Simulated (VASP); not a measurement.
## GdPd3: pressure against volume scale, fitted and tested on a withheld row

The database entry behind the starting cell differs from later determinations by our own check (about 0.3 % short), so it need not match the best structure at ambient conditions.

System: GdPd3, 2 Gd and 6 Pd in the cell, space group Pm-3m. From the study “GdPd3 with r2SCAN + rVV10 + U: from relaxation to properties”.

Method: r2SCAN with rVV10, DFT+U (Gd f 5 eV), spin-polarised from an antiferromagnetic start; plane waves and PAW (Gd, Pd) (VASP 6.6.1). Settings shared by all rows: PAW datasets (Gd, Pd), PAW release PBE 64, 7×7×7 k-mesh, ENCUT 450 eV, ISMEAR 1, SIGMA 0.2 eV, starting moments 6.857 -6.857 0 0 0 0 0 0 μB. Of 4 collinear starts at r2SCAN + rVV10 + U, the lowest ends antiferromagnetic, q = (1/2, 1/2, 1/2); experiment finds antiferromagnetic order below 6.5 K (arxiv:1611.01672), whose pattern may be longer, canted or incommensurate, which these cells can't show. Spin-orbit coupling is left out, and with elements this heavy it would split and shift bands near the Fermi level. Only a few collinear orders were tried, on the cell as listed. Modes at Γ alone can't show that the crystal is stable at other wave vectors. No search among competing phases was made, and a listed structure need not be the one stable at ambient conditions. All values are for a static lattice at zero temperature.

Results; the value marked ? is withheld:

```
volume scale  pressure (GPa)
        0.94           10.29
        0.96            6.45
        0.98            3.05
           1            0.05
        1.02               ?
        1.04           -5.03
        1.06           -7.16
```

**Question.** Fit the rows given and predict the pressure at volume scale = 1.02.

**Law.** The bulk modulus is B = −dP/d ln V, and it changes with volume, so the pressure is fitted as a parabola in u = ln(V/1). In symbols, P = c0 + c1 u + c2 u², with pressure in GPa.

**Fit.** Least squares on 6 rows gives c0 = 0.02799, c1 = -143.581 and c2 = 353.762.

```
volume scale          u  computed     fit  computed − fit
        0.94  -0.061875     10.29  10.267           0.023
        0.96  -0.040822      6.45   6.479          -0.029
        0.98  -0.020203      3.05   3.073          -0.023
           1          0      0.05   0.028           0.022
        1.04   0.039221     -5.03  -5.059           0.029
        1.06   0.058269     -7.16  -7.137          -0.023
```

At V = 1, where u = 0, the slope gives B = −dP/d ln V = 144 GPa. The fit crosses zero pressure at u = 1.9e-4, V = 1.

**Prediction.** At volume scale = 1.02, u = 0.019803, so the law predicts -2.677 GPa. The computed value is -2.62 GPa, 0.057 above the prediction (2.1 % of it). The row lies between fitted rows, so this is an interpolation. The miss is 2.3 times the rms residual of the fit, 0.025.

Measured cost of this study's runs, whether or not they are used above (VASP, SCF, r2SCAN+U+rVV10, spin-polarised, GdPd3, 8 atoms, k-mesh 7×7×7, cutoff 450 eV): 7 runs, 5.5 to 8.9 min each, on 8 MPI ranks of Intel Xeon 6975P-C (Granite Rapids), shared host.

[Lines on the potential files, build, host, timing and source positions are cut from VASP's logs without a mark.]

[Logs are printed without paths, hosts, clocks, repeated set-up lines and the standing remarks that a program may print on its own settings, such as how far it seeks lower states.]

[Hosts, paths, dates, database ids (printed as entryN), source tags and the programs' standing remarks are cut or masked in the printed files.]

[A measured line is paired with the nearest computed mode of its activity, which favours agreement.]

[In band tables of VASP the shares of atoms and orbitals are scaled to a sum of 1 inside the atoms' spheres.]
